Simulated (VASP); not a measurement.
A run of VASP 6.6.1 is set up as follows.

INCAR

```
SYSTEM = Li
PREC = Accurate
ENCUT = 520
EDIFF = 1E-6
ISMEAR = 0
SIGMA = 0.1
LREAL = .False.
LASPH = .True.
NELM = 100
ALGO = Normal
ISIF = 2
LWAVE = .False.
LCHARG = .False.
GGA = PE
NBANDS = 8
```

KPOINTS

```
Automatic mesh
0
Gamma
  16 16 16
  0 0 0
```

Contents of POSCAR:

```
Li
1.0
    0.0000000000      2.0930093369      2.0930093369
    2.0930093369      0.0000000000      2.0930093369
    2.0930093369      2.0930093369      0.0000000000
Li
1
Direct
    0.0000000000      0.0000000000      0.0000000000
```

Potentials or basis: VASP PAW PBE potentials, release 64 (Li_sv).

Command:

```bash
$ cat potpaw_PBE.64/Li_sv/POTCAR > POTCAR
$ mpirun -np 1 vasp_std > vasp.out
```

(1) What does it give for the band gap on the k mesh?

## Answers

(1) none (metal or under the smearing width).

Cost: the PBE single point behind this took 24 s of wall time on one MPI rank of Intel Xeon 8259CL. The host was shared, so the time is rough.
